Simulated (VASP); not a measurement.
A run of VASP 6.6.1 is set up as follows.

File INCAR:

```
SYSTEM = InPt
ALGO = Normal ; EDIFF = 1E-6
EDIFFG = -0.01 ; ENCUT = 600
GGA = PE ; GGA_COMPAT = .FALSE.
IBRION = 2 ; ISIF = 3
ISMEAR = -1 ; LASPH = .TRUE.
LCHARG = .FALSE. ; LMAXMIX = 4
LORBIT = 11 ; LREAL = .FALSE.
LSORBIT = .TRUE. ; LWAVE = .FALSE.
MAGMOM = 0 0 0 0 0 0 ; NELM = 80
NSW = 60 ; PREC = Accurate
SIGMA = 0.05
```

Contents of KPOINTS:

```
k-points
0
G
  7 7 7
  0 0 0
```

File POSCAR:

```
InPt
1.0
    1.5824430615      0.9136239275      4.3286344515
   -1.5824430615      0.9136239275      4.3286344515
    0.0000000000     -1.8272478551      4.3286344515
Pt In
1 1
Direct
    0.0000000000      0.0000000000      0.0000000000
    0.5000000000      0.5000000000      0.5000000000
```

Potentials or basis: VASP PAW PBE potentials, release 64 (Pt, In_d).

Command:

```sh
$ cat potpaw_PBE.64/Pt/POTCAR potpaw_PBE.64/In_d/POTCAR > POTCAR
$ mpirun -np 1 vasp_ncl > vasp.out
```

**Question.** What does it give for the space group after relaxing (to 0.05 Å)?

**Answer.** R-3m (No. 166).

**Question.** Predict the relaxed volume.

**Answer.** 18.75 Å³/atom.

**Question.** What does it give for the relaxed cell?

**Answer.** a = 4.696 Å, b = 4.696 Å, c = 4.696 Å, α = 39.37°, β = 39.37°, γ = 39.37°.

Final structure:
```
CELL_PARAMETERS angstrom
1.58191 0.91332 4.32649
-1.58191 0.91332 4.32649
0.00000 -1.82663 4.32649
ATOMIC_POSITIONS crystal
Pt 0.00000 0.00000 0.00000
In 0.50000 0.50000 0.50000
```

Run time: the PBE cell relaxation with spin-orbit coupling behind this (2 atoms in its input) needed 10 min (wall time) on one MPI rank of Intel Xeon Platinum 8488C (Sapphire Rapids). The host was shared with other jobs, which can slow a run.
